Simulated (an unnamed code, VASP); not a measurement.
## Cross-check of AlN between VASP and the unnamed code

Wanted: the spread between two codes on one cell, functional and k mesh. The cell is taken from a series of runs on this material, whose earlier steps may have relaxed, scaled, displaced or heated it; both programs get it as it stands.

Program: the unnamed code. Level of theory: plane waves, with VASP 6.6.1 beside it; LDA. Results are calculated unless marked as measured.

## Step 1: The starting structure

It takes space group P6_3mc (No. 186, hexagonal). Conventional cell: a = 3.113 Å, b = 3.113 Å, c = 4.981 Å, α = 90.00°, β = 90.00°, γ = 120.00°. Nearest to N lie 4 Al at 1.89 Å. Al has 4 N at 1.89 Å nearest. Farther neighbours and most contacts between anions are not listed.

## Step 2: VASP: single point, LDA

A single point takes one fixed geometry, so differences don't come from the geometry; what else differs is listed under the comparison.

Lines of VASP's logs that name or quote its potential files are left out.

The input, INCAR:

```
SYSTEM = AlN
PREC = Accurate
ENCUT = 600
EDIFF = 1E-06
NELM = 120
ISMEAR = 0
SIGMA = 0.1
LREAL = .FALSE.
ALGO = Normal
GGA = PW92
NBANDS = 14
LORBIT = 11
LWAVE = .FALSE.
LCHARG = .FALSE.
ISIF = 2
LASPH = .TRUE.
GGA_COMPAT = .FALSE.
EFERMI = MIDGAP
```

The input, POSCAR:

```
AlN
1.0
    3.1130000000      0.0000000000      0.0000000000
   -1.5565000000      2.6959370820      0.0000000000
    0.0000000000      0.0000000000      4.9810000000
N Al
2 2
Direct
    0.3333333433      0.6666666767      0.3800000000
    0.6666666767      0.3333333433      0.8800000000
    0.3333333433      0.6666666767      0.0000000000
    0.6666666767      0.3333333433      0.5000000000
```

The input, KPOINTS:

```
Automatic mesh
0
Gamma
6 6 4
0 0 0
```

The projector-augmented-wave data sets are N and Al (LDA family, release 64).

The run is started by

```sh
mpirun -np 1 vasp_std
```

Numbers of over 12 decimals in the logs are rounded to 6 here.

The program printed:

```text
[banner, memory and clock lines left out]
running    1 mpi-ranks, on    1 nodes
 distrk:  each k-point on    1 cores,    1 groups
 distr:  one band on    1 cores,    1 groups

 POSCAR found type information on POSCAR N Al
 POSCAR found :  2 types and       4 ions
|                                                                             |
|               ----> ADVICE to this user running VASP <----                  |
|                                                                             |
|     You enforced a specific xc type in the INCAR file but a different       |
|     [... a line on the potential file left out ...]
|     I HOPE YOU KNOW WHAT YOU ARE DOING!                                     |
|                                                                             |

 LDA part: xc-table for (Slater(with rela. corr.)+PW92), standard interpolation
 POSCAR, INCAR and KPOINTS ok, starting setup
 FFT: planning ... GRIDC
 FFT: planning ... GRID_SOFT
 FFT: planning ... GRID
 WAVECAR not read
 entering main loop
       N       E                     dE             d eps       ncg     rms          rms(c)
DAV:   1     0.480947406135E+02    0.48095E+02   -0.82535E+03   588   0.116E+03
DAV:   2    -0.339488390504E+02   -0.82044E+02   -0.74501E+02   782   0.203E+02
DAV:   3    -0.378968779584E+02   -0.39480E+01   -0.39333E+01   798   0.477E+01
DAV:   4    -0.379209898711E+02   -0.24112E-01   -0.24109E-01   636   0.443E+00
DAV:   5    -0.379212310027E+02   -0.24113E-03   -0.24111E-03   798   0.438E-01    0.122E+01
DAV:   6    -0.329610318556E+02    0.49602E+01   -0.14131E+01   636   0.275E+01    0.437E+00
DAV:   7    -0.329086761879E+02    0.52356E-01   -0.55246E-01   666   0.533E+00    0.276E+00
DAV:   8    -0.328519920062E+02    0.56684E-01   -0.71139E-02   678   0.247E+00    0.353E-01
DAV:   9    -0.328486006033E+02    0.33914E-02   -0.78554E-03   768   0.631E-01    0.215E-01
DAV:  10    -0.328487577167E+02   -0.15711E-03   -0.70665E-04   642   0.182E-01    0.946E-02
DAV:  11    -0.328487072645E+02    0.50452E-04   -0.12443E-04   750   0.847E-02    0.190E-02
DAV:  12    -0.328487070636E+02    0.20090E-06   -0.21210E-06   680   0.125E-02
   1 F= -.32848707E+02 E0= -.32848707E+02  d E =0.000000E+00
```

Hardware: 1 MPI rank of Intel Xeon Platinum 8259CL at 2.50GHz (Skylake/Cascade Lake), shared host.

Parts of OUTCAR (step 2):

```text
ion  position               nearest neighbor table
   1  0.333  0.667  0.380-   3 1.89   4 1.89   4 1.89   4 1.89
   2  0.667  0.333  0.880-   4 1.89   3 1.89   3 1.89   3 1.89
   3  0.333  0.667  0.000-   1 1.89   2 1.89   2 1.89   2 1.89   4 3.07   4 3.07   4 3.07   4 3.07
                             4 3.07   4 3.07
   4  0.667  0.333  0.500-   2 1.89   1 1.89   1 1.89   1 1.89   3 3.07   3 3.07   3 3.07   3 3.07
                             3 3.07   3 3.07

  LATTYP: Found a hexagonal cell.
 ALAT       =     3.1130000000
 C/A-ratio  =     1.6000642467

 Subroutine GETGRP returns: Found 12 space group operations
 (whereof  6 operations were pure point group operations)

The static configuration has the point symmetry C_3v.
 The point group associated with its full space group is C_6v.

 Found     21 irreducible k-points:

   k-points           NKPTS =     21   k-points in BZ     NKDIM =     21   number of bands    NBANDS=     14

   dimension x,y,z NGX =    28 NGY =   28 NGZ =   40
   dimension x,y,z NGXF=    56 NGYF=   56 NGZF=   80

   ENCUT  =  600.0 eV  44.10 Ry    6.64 a.u.   6.22  6.22  9.95*2*pi/ulx,y,z

   NELECT =      16.0000    total number of electrons

 k-points in reciprocal lattice and weights: Automatic mesh
   0.00000000  0.00000000  0.00000000       0.007
   0.16666667  0.00000000  0.00000000       0.042
   0.33333333  0.00000000  0.00000000       0.042
   0.50000000  0.00000000  0.00000000       0.021
   0.16666667  0.16666667  0.00000000       0.042
   0.33333333  0.16666667  0.00000000       0.083
   0.33333333  0.33333333  0.00000000       0.014
   0.00000000  0.00000000  0.25000000       0.014
   0.16666667  0.00000000  0.25000000       0.083
[...]
0.33333333  0.16666667  0.50000000       0.083
   0.33333333  0.33333333  0.50000000       0.014

 average (electrostatic) potential at core
       1 -59.9150       2 -59.9150       3 -69.9751       4 -69.9751

 E-fermi :   7.9829

 k-point     1 :       0.0000    0.0000    0.0000
  band No.  band energies     occupation
    ...
      4       5.0234      2.00000
      5       5.0234      2.00000
      6       5.6800      2.00000
      7       5.6800      2.00000
      8       5.8586      2.00000
      9      10.1072      0.00000
     10      12.4119      0.00000
     11      16.3374      0.00000
     12      16.8250      0.00000
     13      16.8250      0.00000
    ...

 k-point     2 :       0.1667    0.0000    0.0000
  band No.  band energies     occupation
    ...
      4       3.5915      2.00000
      5       4.3959      2.00000
      6       4.6257      2.00000
      7       5.6000      2.00000
      8       5.6857      2.00000
      9      11.3520      0.00000
     10      13.4551      0.00000
     11      14.9119      0.00000
     12      15.4901      0.00000
     13      17.7465      0.00000
    ...

 k-point     3 :       0.3333    0.0000    0.0000
  band No.  band energies     occupation
    ...
      4       1.4133      2.00000
      5       2.5570      2.00000
      6       4.0297      2.00000
      7       4.9811      2.00000
      8       5.3381      2.00000
      9      11.9822      0.00000
     10      12.4496      0.00000
     11      13.7393      0.00000
     12      16.0344      0.00000
     13      17.0654      0.00000
    ...

  Total       -1.3014806     -1.3014806     -0.8627157      0.0000000      0.0000000      0.0000000
  in kB      -49.8818869    -49.8818869    -33.0653323      0.0000000      0.0000000      0.0000000
  external PRESSURE =     -44.2763687 kB  Pullay stress =       0.0000000 kB

  energy-cutoff  :      600.00
  volume of cell :       41.80
      direct lattice vectors                 reciprocal lattice vectors
     3.113000000  0.000000000  0.000000000     0.321233537  0.185464269  0.000000000
    -1.556500000  2.695937082  0.000000000     0.000000000  0.370928538  0.000000000
     0.000000000  0.000000000  4.981000000     0.000000000  0.000000000  0.200762899

 POSITION                                       TOTAL-FORCE (eV/Angst)
 -----------------------------------------------------------------------------------
      0.00000      1.79729      1.89278        -0.000000     -0.000000      0.120057
      1.55650      0.89865      4.38328         0.000000      0.000000      0.120057
      0.00000      1.79729      0.00000         0.000000     -0.000000     -0.120057
      1.55650      0.89865      2.49050        -0.000000     -0.000000     -0.120057
 -----------------------------------------------------------------------------------
    total drift:                               -0.000010     -0.000018      0.000465

  FREE ENERGIE OF THE ION-ELECTRON SYSTEM (eV)
  ---------------------------------------------------
  free  energy   TOTEN  =       -32.8487070636 eV

  energy  without entropy=      -32.8487070636  energy(sigma->0) =      -32.84870706

 total charge
# of ion       s       p       d       tot
------------------------------------------
    1        1.207   2.608   0.000   3.815
    2        1.207   2.608   0.000   3.815
    3        0.375   0.450   0.000   0.825
    4        0.375   0.450   0.000   0.825
--------------------------------------------------
tot          3.163   6.117   0.000   9.280

[... 3 further parts left out ...]
```

The run ends at a pressure of -4.43 GPa, with forces up to 0.12 eV/Å.

## Step 3: unnamed code: single point, LDA

The unnamed code runs on its PAW soft_1 files.

The same cell, functional (in two slightly different forms), mesh and smearing now go to the unnamed code, which takes its cutoff from its data sets.

The input, input.yaml:

```yaml
crystal:
  lattice:
    - [3.113, 0.0, 0.0]
    - [-1.5565, 2.695937082, 0.0]
    - [0.0, 0.0, 4.981]
  atoms:
    - { symbol: "N", position: [0.33333333, 0.66666667, 0.38] }
    - { symbol: "N", position: [0.66666667, 0.33333333, 0.88] }
    - { symbol: Al, position: [0.33333333, 0.66666667, 0.0] }
    - { symbol: Al, position: [0.66666667, 0.33333333, 0.5] }
kpoints:
  mp_grid: { grid: [6, 6, 4] }
hamiltonian:
  xc: lda
  pseudopotentials: { kind: paw, paw: { folder: soft_1 }, xc_functional: pbe }
scf:
  occupations: { method: gaussian, width: 0.1 }
output:
  forces: true
  stress: true
  eigenvalues: true
```

The run is started by

```sh
dft run input.yaml --threads 8 --pin off --max-ram 16384MiB --backend cpu --events-out ev --progress --plain --runs-dir out
```

The program printed:

```text
Engine: dft, aarch64-unknown-linux-gnu
Pseudopotentials: kind: paw
Pseudopotential: N, paw, valence charge 5, recommended cutoff 420 eV (normal), soft_1/N.paw
Pseudopotential: Al, paw, valence charge 3, recommended cutoff 420 eV (normal), soft_1/Al.paw
Functional definition: SPW92
  exchange = slater_x
  correlation = pw_c
Crystal: 4 atoms, lattice volume = 41.803 Å³
Basis set: ecut = 420 eV, 809 PW (Γ)
Bands: 12, of which v1, the nominal top of the filled ones, is band 8 counted from 1 (7 counted from 0)
Symmetry: 12 space group operations
Space group: P63mc (ITA 186), of the structure as read, at distance tolerance 3.5e-5 Å
k-points: 21 of 144 (time reversal used)
Non-local potential: N, projectors of the file, l = 0: 2, l = 1: 2, l = 2: 1
Non-local potential: Al, projectors of the file, l = 0: 2, l = 1: 2, l = 2: 1
PAW form: soft (Blöchl's): semilocal exchange-correlation on the pseudo side does not see the compensation charge
PAW frozen core: N, regenerated for the run's functional, and the local potential with it (the file was generated under x = pbe(κ = 0.804, μ = 0.219515), c = pbe(β = 0.066725))
PAW frozen core: Al, regenerated for the run's functional, and the local potential with it (the file was generated under x = pbe(κ = 0.804, μ = 0.219515), c = pbe(β = 0.066725))
PAW one-centre angular grid: N, 110 points (default); XC on 64 Gauss nodes
PAW one-centre angular grid: Al, 110 points (default); XC on 64 Gauss nodes
Initial density: superposition of atomic densities (chi_scale 0.1, normalization cell, long waves kept (reshape's long-wave potential 0.00 eV rms))
Initial wavefunctions: pseudopotential atomic-orbital guess
Functional: x = slater, c = lda
SCF iter   1: F=—  HF=-1782.649154 eV  |F-HF|=—  |Δ(HF+E_count)|=         —  Δρ=1.33e-1  dr2=9.09e0  ethr=3.10e-3  ⟨swp⟩=5.3  Hψ=1536  notcnv=0
preconditioner: auto → none  [insulator: Δε(μ)=5.617 eV  Ē_g=14.156 eV  σ=0.100 eV  W_gap=1.00  n_scr=2 (ndim 8)  ℏωp=23.0 eV  f_vac=0.000  D(μ)=0.00/eV (n_scr^D=0)  ε∞_Penn≈3.6]
SCF iter   2: F=—  HF=-1779.831701 eV  |F-HF|=—  |Δ(HF+E_count)|=    2.82e0  Δρ=3.44e-2  dr2=3.37e-1  ethr=3.10e-3  ⟨swp⟩=2.9  Hψ=735  notcnv=0
SCF iter   3: F=—  HF=-1779.711333 eV  |F-HF|=—  |Δ(HF+E_count)|=   1.20e-1  Δρ=1.28e-2  dr2=4.02e-2  ethr=2.11e-3  ⟨swp⟩=1.0  Hψ=284  notcnv=0
SCF iter   4: F=—  HF=-1779.695783 eV  |F-HF|=—  |Δ(HF+E_count)|=   1.56e-2  Δρ=4.55e-4  dr2=6.17e-5  ethr=2.51e-4  ⟨swp⟩=1.0  Hψ=252  notcnv=0
SCF iter   5: F=—  HF=-1779.695783 eV  |F-HF|=—  |Δ(HF+E_count)|=   5.47e-7  Δρ=4.22e-5  dr2=4.29e-7  ethr=3.86e-7  ⟨swp⟩=2.0  Hψ=398  notcnv=0
SCF iter   6: F=-1779.695783 eV  HF=-1779.695783 eV  |F-HF|=5.66e-10  |Δ(HF+E_count)|=   3.71e-8  Δρ=6.29e-6  dr2=4.67e-9  ethr=6.25e-10  ⟨swp⟩=5.6  Hψ=1395  notcnv=0
SCF 1 converged in 6 iterations: F = -1779.695783 eV  dr2 = 4.67e-9
  greatest PAW one-centre occupation: 0.781 electrons in one spin orbital (limit 2), on the N atom at site 1 (counted from 0), in its partial waves of l = 0
SCF converged after 6 iterations
Free energy (F): -1779.695783 eV
Harris-Foulkes:  -1779.695783 eV  (|F-HF|=5.66e-10)
Internal energy: -1779.695783 eV  (E = F + TS)
E sigma→0 (E₀):  -1779.695783 eV
Fermi energy:    8.933907 eV
--- Per-component energies (eV) ---
  E_band       = 26.164447
  E_kinetic    = 311.972339
  E_local      = -422.129802  (includes V_loc(G=0)·N_el)
  E_nonlocal   = 92.975314
  E_hartree    = 153.621170
  E_xc         = -195.770966
  E_vxc        = -213.081211  (∫ρ·V_xc dr)
  E_paw        = -1128.973784  (= ΣΔE_a)
  E_vpaw       = -50.816184  (= ΣTr[D̂ρ^β])
  E_aug_tail   = 0.001695  (compensation charges beyond the density's cutoff)
  E_ewald      = -591.663270
  E_core_change = 0.271521  (= ΣΔE_core)
  E_smearing   = -0.000000  (= −TS)
  E_closure    = 0.000000  (closes the sum)
  Σ components = -1779.695783   (vs F -1779.695783, Δ=0.00e0)
--- Forces (eV/Å), atoms counted from 1 ---
  atom   1  N     -0.00000000     0.00000000     0.11804313
  atom   2  N     -0.00000000    -0.00000000     0.11804313
  atom   3  Al     0.00000000    -0.00000000    -0.11802892
  atom   4  Al    -0.00000000     0.00000000    -0.11802892
  max |Σ_I F_I| component: 2.84e-5 eV/Å
--- Stress (GPa, compression-positive) ---
       -5.235510       0.000000      -0.000000
        0.000000      -5.235510       0.000000
       -0.000000       0.000000      -3.573287
  P = ⅓ Tr σ = -4.6814 GPa (-46.814 kbar)
--- Band table (eV; the first three rows and the last of 21) ---
  k-point 0: bands = [... 4 lower, 5.9832, 6.6372, 6.6372, 6.8153, 11.0525, 13.3703, 17.2935, 17.7870]
  k-point 1: bands = [... 4 lower, 6.0741, 6.0741, 6.5364, 6.5364, 11.9831, 13.5023, 16.9575, 17.7586]
  k-point 2: bands = [... 4 lower, 6.3003, 6.3003, 6.3003, 6.3003, 13.2357, 13.2357, 16.9892, 16.9892]
  k-point 20: bands = [... 4 lower, 2.9570, 2.9570, 6.0308, 6.0308, 14.1198, 14.1198, 14.5605, 14.5605]
```

Wall time 0.87 s (8 threads of Arm Neoverse V1, shared host); peak memory 0.29 GiB.

The run ends at a pressure of -4.68 GPa, with forces up to 0.12 eV/Å.

## Step 4: Comparison

Known differences besides the potentials themselves: the cutoff is 420 eV in the unnamed code and 600 eV in VASP; VASP's log shows a relativistic correction to its local exchange, the unnamed code's none. Total energies have different zeros and are not compared.

Both answers:

```csv
quantity,unnamed code,VASP,difference
pressure (GPa),-4.68,-4.43,-0.25
gap on the k mesh (eV),4.237,4.249,-0.011
```

Forces (eV/Å; atoms numbered as in POSCAR):

```csv
atom,"unnamed code x, y, z","VASP x, y, z"
N1,"0.000, 0.000, 0.118","0.000, 0.000, 0.120"
N2,"0.000, 0.000, 0.118","0.000, 0.000, 0.120"
Al3,"0.000, 0.000, -0.118","0.000, 0.000, -0.120"
Al4,"0.000, 0.000, -0.118","0.000, 0.000, -0.120"
```

The forces differ by 1.2 meV/Å r.m.s., which is 1.7 % of the r.m.s. force of 0.069 eV/Å (both taken over all components). A gap on the mesh is an upper bound, since the band edges may lie between its points.

## Step 5: What came out

```yaml
r_m_s_force_difference_single_point_lda: 1.2 meV/Å
```

What this shows: The r.m.s. force difference is 1.2 meV/Å (single point, LDA), within the 12 meV/Å picked in this series as the mark of a large difference. Such differences can come from data sets, numerical settings and the points named under the comparisons, not from the functional's error against experiment.

[Lines on the potential files, build, host, timing and source positions are cut from VASP's logs without a mark.]

[Logs are printed without paths, hosts, clocks, repeated set-up lines and the standing remarks that a program may print on its own settings, such as how far it seeks lower states.]

[Hosts, paths, dates, database ids (printed as entryN), source tags and the programs' standing remarks are cut or masked in the printed files.]

[VASP runs that did not converge can be left out without a line of their own.]
